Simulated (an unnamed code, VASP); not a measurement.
## Cross-check of Cr4InCuSe8 between VASP and the unnamed code

Aim: how closely do two programs agree when they are given the same cell, functional and k mesh?

Calculated with the unnamed code; plane waves, with VASP 6.6.1 beside it; single point at PBE, DFT+U.

In doubt: warnings of the run leave room for a lower electronic state, so energies may not be the lowest and differences between runs may mislead.

**1. Set-up**

Symmetry: F-43m, No. 216, cubic system. Conventional cell: a = 10.639 Å, b = 10.639 Å, c = 10.639 Å, α = 90.00°, β = 90.00°, γ = 90.00°. Nearest to Cr lie 6 Se at 2.53 to 2.57 Å. Nearest to In lie 4 Se at 2.56 Å. Nearest to Cu lie 4 Se at 2.45 Å. Nearest to Se lie 1 Cu at 2.45 Å and 3 Cr at 2.53 Å. Se has 1 In at 2.56 Å and 3 Cr at 2.57 Å nearest. Farther neighbours and most contacts between anions are not listed.

Coordinates:

```xyz
14
Lattice="0.0000 5.3194 5.3194 5.3194 0.0000 5.3194 5.3194 5.3194 0.0000" Properties=species:S:1:pos:R:3 pbc="T T T"
Cr    4.0380    6.6007    6.6007
Cr    6.6007    6.6007    4.0380
Cr    4.0380    4.0380    4.0380
Cr    6.6007    4.0380    6.6007
In    0.0000    0.0000    0.0000
Cu    7.9791    7.9791    7.9791
Se    4.0754    6.5633    4.0754
Se    1.4802    1.4802    1.4802
Se    3.8392    3.8392    1.4802
Se    3.8392    1.4802    3.8392
Se    6.5633    4.0754    4.0754
Se    6.5633    6.5633    6.5633
Se    1.4802    3.8392    3.8392
Se    4.0754    4.0754    6.5633
```

**2. VASP: single point, PBE, DFT+U**

A single point gives forces, pressure and levels at one fixed geometry, so differences don't come from the geometry; what else differs is listed under the comparison.

Lines of VASP's logs that name or quote its potential files are left out.

Contents of INCAR:

```
SYSTEM = Cr4InCuSe8
PREC = Normal
ENCUT = 360
EDIFF = 1E-06
NELM = 150
ISMEAR = -1
SIGMA = 0.05
LREAL = .FALSE.
ALGO = Normal
GGA = PE
NBANDS = 79
ISPIN = 2
MAGMOM = 3 3 -3 -3 0 1 0 0 0 0 0 0 0 0
LDAU = .TRUE.
LDAUTYPE = 2
LDAUL = 2 -1 2 -1
LDAUU = 3.5 0 6 0
LDAUJ = 0 0 0 0
LDAUPRINT = 1
LASPH = .TRUE.
LMAXMIX = 4
LORBIT = 11
LWAVE = .FALSE.
LCHARG = .TRUE.
KPAR = 4
AMIX = 0.2
BMIX = 1E-04
AMIX_MAG = 0.8
BMIX_MAG = 1E-04
```

Contents of POSCAR:

```
Cr4InCuSe8
1.0
    0.0000000000      5.3193774800      5.3193774800
    5.3193774800      0.0000000000      5.3193774800
    5.3193774800      5.3193774800      0.0000000000
Cr In Cu Se
4 1 1 8
Direct
    0.8613274600      0.3795575100      0.3795575100
    0.3795575100      0.3795575100      0.8613274600
    0.3795575100      0.3795575100      0.3795575100
    0.3795575100      0.8613274600      0.3795575100
    0.0000000000      0.0000000000      0.0000000000
    0.7500000000      0.7500000000      0.7500000000
    0.6169255000      0.1492235000      0.6169255000
    0.1391338300      0.1391338300      0.1391338300
    0.1391338300      0.1391338300      0.5825985100
    0.1391338300      0.5825985100      0.1391338300
    0.1492235000      0.6169255000      0.6169255000
    0.6169255000      0.6169255000      0.6169255000
    0.5825985100      0.1391338300      0.1391338300
    0.6169255000      0.6169255000      0.1492235000
```

Contents of KPOINTS:

```
Automatic mesh
0
Gamma
4 4 4
0 0 0
```

PAW data sets: Cr_pv, In_d, Cu and Se (PBE family, release 64).

Started as:

```console
mpirun -np 4 vasp_std
```

Numbers of over 12 decimals in the logs are rounded to 6 here.

The log of the run:

```text
[banner, memory and clock lines left out]
running    4 mpi-ranks, on    1 nodes
 distrk:  each k-point on    1 cores,    4 groups
 distr:  one band on    1 cores,    1 groups

 POSCAR found type information on POSCAR CrInCuSe
 POSCAR found :  4 types and      14 ions
 LDA part: xc-table for (Slater+PW92), standard interpolation
 POSCAR, INCAR and KPOINTS ok, starting setup
 FFT: planning ... GRIDC
 FFT: planning ... GRID_SOFT
 FFT: planning ... GRID
 WAVECAR not read
 entering main loop
       N       E                     dE             d eps       ncg     rms          rms(c)
DAV:   1     0.115657650377E+04    0.11566E+04   -0.46649E+04  6368   0.121E+03
DAV:   2     0.100613227526E+03   -0.10560E+04   -0.10073E+04  5720   0.385E+02
DAV:   3    -0.586829298218E+02   -0.15930E+03   -0.14843E+03  7031   0.153E+02
DAV:   4    -0.698388779965E+02   -0.11156E+02   -0.10970E+02  7352   0.424E+01
DAV:   5    -0.703735298411E+02   -0.53465E+00   -0.53336E+00  8472   0.996E+00    0.259E+01
DAV:   6    -0.686601350162E+02    0.17134E+01   -0.34005E+01  7801   0.335E+01    0.157E+01
DAV:   7    -0.689813716055E+02   -0.32124E+00   -0.48125E+00  8123   0.269E+01    0.101E+01
DAV:   8    -0.691326235933E+02   -0.15125E+00   -0.15887E+00  8672   0.126E+01    0.706E+00
DAV:   9    -0.692404577567E+02   -0.10783E+00   -0.47969E-01  6912   0.316E+00    0.424E+00
DAV:  10    -0.692742627139E+02   -0.33805E-01   -0.82354E-02  7952   0.304E+00    0.162E+00
DAV:  11    -0.692845201061E+02   -0.10257E-01   -0.27351E-02  8489   0.185E+00    0.437E-01
DAV:  12    -0.692855403583E+02   -0.10203E-02   -0.49385E-03  8080   0.422E-01    0.267E-01
DAV:  13    -0.692858295698E+02   -0.28921E-03   -0.15268E-03  7568   0.208E-01    0.161E-01
DAV:  14    -0.692860173412E+02   -0.18777E-03   -0.51205E-04  7280   0.119E-01    0.107E-01
DAV:  15    -0.692861145173E+02   -0.97176E-04   -0.11200E-04  9144   0.801E-02    0.580E-02
DAV:  16    -0.692861525476E+02   -0.38030E-04   -0.46491E-05  8456   0.388E-02    0.216E-02
DAV:  17    -0.692861530714E+02   -0.52381E-06   -0.12320E-05  6872   0.166E-02    0.832E-03
DAV:  18    -0.692861540309E+02   -0.95950E-06   -0.30832E-06  5624   0.122E-02
   1 F= -.69286154E+02 E0= -.69285953E+02  d E =-.402386E-03  mag=    -0.0000
```

From OUTCAR (step 2):

```text
ion  position               nearest neighbor table
   1  0.861  0.380  0.380-   7 2.53  14 2.53  12 2.53   8 2.57   9 2.57  10 2.57
   2  0.380  0.380  0.861-   7 2.53  11 2.53  12 2.53   8 2.57  10 2.57  13 2.57
   3  0.380  0.380  0.380-   7 2.53  11 2.53  14 2.53   9 2.57  13 2.57  10 2.57
   4  0.380  0.861  0.380-  11 2.53  14 2.53  12 2.53   8 2.57  13 2.57   9 2.57
   5  0.000  0.000  0.000-   8 2.56   9 2.56  10 2.56  13 2.56
   6  0.750  0.750  0.750-   7 2.45  11 2.45  12 2.45  14 2.45
   7  0.617  0.149  0.617-   6 2.45   2 2.53   1 2.53   3 2.53
   8  0.139  0.139  0.139-   5 2.56   2 2.57   4 2.57   1 2.57
   9  0.139  0.139  0.583-   5 2.56   3 2.57   4 2.57   1 2.57
  10  0.139  0.583  0.139-   5 2.56   3 2.57   1 2.57   2 2.57
  11  0.149  0.617  0.617-   6 2.45   4 2.53   2 2.53   3 2.53
  12  0.617  0.617  0.617-   6 2.45   2 2.53   4 2.53   1 2.53
  13  0.583  0.139  0.139-   5 2.56   3 2.57   4 2.57   2 2.57
  14  0.617  0.617  0.149-   6 2.45   4 2.53   1 2.53   3 2.53

  LATTYP: Found a face centered cubic cell.
 ALAT       =    10.6387549600

 Subroutine GETGRP returns: Found 24 space group operations
 (whereof 24 operations were pure point group operations)

The static configuration has the point symmetry T_d .

 Found     18 irreducible k-points:

   k-points           NKPTS =     18   k-points in BZ     NKDIM =     18   number of bands    NBANDS=     79

   dimension x,y,z NGX =    36 NGY =   36 NGZ =   36
   dimension x,y,z NGXF=    72 NGYF=   72 NGZF=   72

   ENCUT  =  360.0 eV  26.46 Ry    5.14 a.u.  11.64 11.64 11.64*2*pi/ulx,y,z

   NELECT =     120.0000    total number of electrons

 k-points in reciprocal lattice and weights: Automatic mesh
   0.00000000  0.00000000  0.00000000       0.016
   0.25000000  0.00000000  0.00000000       0.062
   0.00000000  0.25000000  0.00000000       0.062
   0.50000000  0.00000000  0.00000000       0.031
   0.00000000  0.50000000  0.00000000       0.031
   0.25000000  0.25000000  0.00000000       0.062
   0.25000000  0.00000000  0.25000000       0.031
   0.50000000  0.25000000  0.00000000       0.125
   0.00000000  0.50000000  0.25000000       0.125
[...]
-0.25000000  0.50000000  0.25000000       0.031
   0.25000000 -0.25000000  0.50000000       0.062

atom =   1  type =  1  l = 2

 onsite density matrix

spin component  1

  0.9130  0.0037  0.0046 -0.0034 -0.0024
  0.0037  0.9130  0.0044  0.0034 -0.0028
  0.0046  0.0044  0.4201 -0.0051  0.0109
 -0.0034  0.0034 -0.0051  0.9100 -0.0088
 -0.0024 -0.0028  0.0109 -0.0088  0.4327

spin component  2

  0.0254 -0.0005 -0.0014  0.0003 -0.0004
 -0.0005  0.0254 -0.0003 -0.0003  0.0014
 -0.0014 -0.0003  0.1901 -0.0001 -0.0048
  0.0003 -0.0003 -0.0001  0.0287 -0.0002
 -0.0004  0.0014 -0.0048 -0.0002  0.1846

 occupancies and eigenvectors

  o =  0.0249  v =  0.0000  0.0000  0.0000  0.0000  0.0000  0.7071  0.7071  0.0071  0.0000 -0.0041      0.0000  0.0000  0.0000  0.0000  0.0000  0.0000  0.0000  0.0000  0.0000  0.0000
  o =  0.0259  v =  0.0000  0.0000  0.0000  0.0000  0.0000 -0.6999  0.6999 -0.0046  0.1418 -0.0080      0.0000  0.0000  0.0000  0.0000  0.0000  0.0000  0.0000  0.0000  0.0000  0.0000
  o =  0.0288  v =  0.0000  0.0000  0.0000  0.0000  0.0000  0.1003 -0.1003  0.0015  0.9899  0.0025      0.0000  0.0000  0.0000  0.0000  0.0000  0.0000  0.0000  0.0000  0.0000  0.0000
  o =  0.1819  v =  0.0000  0.0000  0.0000  0.0000  0.0000 -0.0068  0.0068  0.5000 -0.0016  0.8660      0.0000  0.0000  0.0000  0.0000  0.0000  0.0000  0.0000  0.0000  0.0000  0.0000
  o =  0.1929  v =  0.0000  0.0000  0.0000  0.0000  0.0000  0.0058  0.0058 -0.8660 -0.0000  0.5000      0.0000  0.0000  0.0000  0.0000  0.0000  0.0000  0.0000  0.0000  0.0000  0.0000
  o =  0.4137  v = -0.0104 -0.0104  0.8659 -0.0000 -0.4999  0.0000  0.0000  0.0000  0.0000  0.0000      0.0000  0.0000  0.0000  0.0000  0.0000  0.0000  0.0000  0.0000  0.0000  0.0000
  o =  0.4388  v = -0.0003  0.0003  0.4999  0.0215  0.8658  0.0000  0.0000  0.0000  0.0000  0.0000      0.0000  0.0000  0.0000  0.0000  0.0000  0.0000  0.0000  0.0000  0.0000  0.0000
  o =  0.9050  v =  0.5247 -0.5247 -0.0070  0.6702 -0.0122  0.0000  0.0000  0.0000  0.0000  0.0000      0.0000  0.0000  0.0000  0.0000  0.0000  0.0000  0.0000  0.0000  0.0000  0.0000
  o =  0.9145  v = -0.4740  0.4740 -0.0081  0.7419 -0.0140  0.0000  0.0000  0.0000  0.0000  0.0000      0.0000  0.0000  0.0000  0.0000  0.0000  0.0000  0.0000  0.0000  0.0000  0.0000
  o =  0.9168  v = -0.7070 -0.7070 -0.0127 -0.0000  0.0073  0.0000  0.0000  0.0000  0.0000  0.0000      0.0000  0.0000  0.0000  0.0000  0.0000  0.0000  0.0000  0.0000  0.0000  0.0000

atom =   2  type =  1  l = 2

[...]
o =  0.9530  v =  0.0000  0.0000  0.3753  0.6608  0.6500  0.0000  0.0000  0.0000  0.0000  0.0000      0.0000  0.0000  0.0000  0.0000  0.0000  0.0000  0.0000  0.0000  0.0000  0.0000

 average (electrostatic) potential at core
       1 -71.9460       2 -71.9460       3 -71.9460       4 -71.9460       5 -97.0144
       6 -64.0464       7 -53.1662       8 -53.6284       9 -53.6284      10 -53.6284
      11 -53.1662      12 -53.1662      13 -53.6284      14 -53.1662

 E-fermi :   4.7934

 spin component 1
 k-point     1 :       0.0000    0.0000    0.0000
  band No.  band energies     occupation
    ...
     56       3.1807      1.00000
     57       3.2778      1.00000
     58       4.4755      0.99827
     59       4.5032      0.99699
     60       4.5594      0.99079
     61       5.0770      0.00343
     62       6.1585      0.00000
     63       6.2806      0.00000
     64       6.2840      0.00000
     65       6.5191      0.00000
    ...

 k-point     2 :       0.2500    0.0000    0.0000
  band No.  band energies     occupation
    ...
     56       3.2295      1.00000
     57       3.3210      1.00000
     58       3.6408      1.00000
     59       4.3482      0.99986
     60       4.4182      0.99945
     61       5.7141      0.00000
     62       5.8783      0.00000
     63       6.1936      0.00000
     64       6.2432      0.00000
     65       6.2898      0.00000
    ...

 k-point     3 :       0.0000    0.2500    0.0000
  band No.  band energies     occupation
    ...
     56       3.2545      1.00000
     57       3.3888      1.00000
     58       3.6090      1.00000
     59       4.3247      0.99992
     60       4.4125      0.99951
     61       5.4615      0.00000
     62       5.9446      0.00000
     63       6.1822      0.00000
     64       6.2468      0.00000
     65       6.2975      0.00000
    ...

 k-point     4 :       0.5000    0.0000    0.0000
  band No.  band energies     occupation
    ...
     56       3.2203      1.00000
     57       3.5829      1.00000
     58       3.6004      1.00000
     59       4.0283      1.00000
     60       4.1098      1.00000
     61       5.6929      0.00000
     62       5.8107      0.00000
     63       6.0020      0.00000
     64       6.1811      0.00000
     65       6.4967      0.00000
    ...

 k-point     5 :       0.0000    0.5000    0.0000
  band No.  band energies     occupation
    ...
     56       3.2324      1.00000
     57       3.5187      1.00000
     58       3.6067      1.00000
     59       4.0308      1.00000
     60       4.1571      1.00000
     61       5.4696      0.00000
     62       5.8733      0.00000
     63       5.9591      0.00000
     64       6.2866      0.00000
     65       6.2921      0.00000
    ...

 k-point     6 :       0.2500    0.2500    0.0000
  band No.  band energies     occupation
    ...
     56       3.1802      1.00000
     57       3.2692      1.00000
     58       3.6045      1.00000
     59       4.1879      0.99999
     60       4.2474      0.99998
     61       5.4438      0.00000
     62       5.7679      0.00000
     63       6.2122      0.00000
     64       6.3762      0.00000
     65       6.4923      0.00000
    ...

  Total        6.1689745      6.5241826      6.1689745      0.0000000      0.0000000      0.0023861
  in kB       32.8330429     34.7235617     32.8330429      0.0000000      0.0000000      0.0126997
  external PRESSURE =      33.4632158 kB  Pullay stress =       0.0000000 kB

  energy-cutoff  :      360.00
  volume of cell :      301.03
      direct lattice vectors                 reciprocal lattice vectors
     0.000000000  5.319377480  5.319377480    -0.093995961  0.093995961  0.093995961
     5.319377480  0.000000000  5.319377480     0.093995961 -0.093995961  0.093995961
     5.319377480  5.319377480  0.000000000     0.093995961  0.093995961 -0.093995961

 POSITION                                       TOTAL-FORCE (eV/Angst)
 -----------------------------------------------------------------------------------
      4.03802      6.60074      6.60074         0.060006     -0.075204     -0.060006
      6.60074      6.60074      4.03802        -0.060006     -0.075204      0.060006
      4.03802      4.03802      4.03802         0.059751      0.074899      0.059751
      6.60074      4.03802      6.60074        -0.059751      0.074899     -0.059751
      0.00000      0.00000      0.00000        -0.000000      0.000014     -0.000000
      7.97907      7.97907      7.97907        -0.000000      0.000424     -0.000000
      4.07544      6.56332      4.07544        -0.172909      0.223752     -0.172909
      1.48021      1.48021      1.48021        -0.031921     -0.031657     -0.031921
      3.83917      3.83917      1.48021         0.031943      0.031814     -0.031943
      3.83917      1.48021      3.83917         0.031921     -0.031657      0.031921
      6.56332      4.07544      4.07544         0.172942     -0.223823     -0.172942
      6.56332      6.56332      6.56332         0.172909      0.223752      0.172909
      1.48021      3.83917      3.83917        -0.031943      0.031814      0.031943
      4.07544      4.07544      6.56332        -0.172942     -0.223823      0.172942
 -----------------------------------------------------------------------------------
    total drift:                                0.000081     -0.000520      0.000089

  FREE ENERGIE OF THE ION-ELECTRON SYSTEM (eV)
  ---------------------------------------------------
  free  energy   TOTEN  =       -69.2861540309 eV

  energy  without entropy=      -69.2857516450  energy(sigma->0) =      -69.28595284

 total charge
# of ion       s       p       d       tot
------------------------------------------
    1        0.275   6.251   4.020  10.545
    2        0.275   6.251   4.020  10.545
    3        0.275   6.251   4.020  10.545
    4        0.275   6.251   4.020  10.545
    5        0.823   0.697   9.915  11.434
    6        0.326   0.277   9.456  10.059
    7        1.444   2.418   0.036   3.898
    8        1.448   2.427   0.032   3.907
    9        1.448   2.427   0.032   3.907
   10        1.448   2.427   0.032   3.907
   11        1.444   2.418   0.036   3.898
   12        1.444   2.418   0.036   3.898
   13        1.448   2.427   0.032   3.907
   14        1.444   2.418   0.036   3.898
--------------------------------------------------
tot         13.818  45.355  35.720  94.893

 magnetization (x)
# of ion       s       p       d       tot
------------------------------------------
    1        0.030   0.030   3.126   3.186
    2        0.030   0.030   3.126   3.186
    3       -0.030  -0.030  -3.126  -3.186
    4       -0.030  -0.030  -3.126  -3.186
    5        0.000  -0.000  -0.000  -0.000
    6       -0.000  -0.000   0.000   0.000
    7       -0.003  -0.056   0.002  -0.057
    8       -0.002  -0.037   0.002  -0.037
    9        0.002   0.037  -0.002   0.037
   10       -0.002  -0.037   0.002  -0.037
   11        0.003   0.056  -0.002   0.057
   12       -0.003  -0.056   0.002  -0.057
   13        0.002   0.037  -0.002   0.037
   14        0.003   0.056  -0.002   0.057
--------------------------------------------------
tot          0.000   0.000   0.000   0.000

[... 5 further parts left out ...]
```

The run ends at a pressure of 3.35 GPa, with forces up to 0.33 eV/Å.

(Part 1 of 2 ends here.)

[Lines on the potential files, build, host, timing and source positions are cut from VASP's logs without a mark.]

[Logs are printed without paths, hosts, clocks, repeated set-up lines and the standing remarks that a program may print on its own settings, such as how far it seeks lower states.]

[Hosts, paths, dates, database ids (printed as entryN), source tags and the programs' standing remarks are cut or masked in the printed files.]
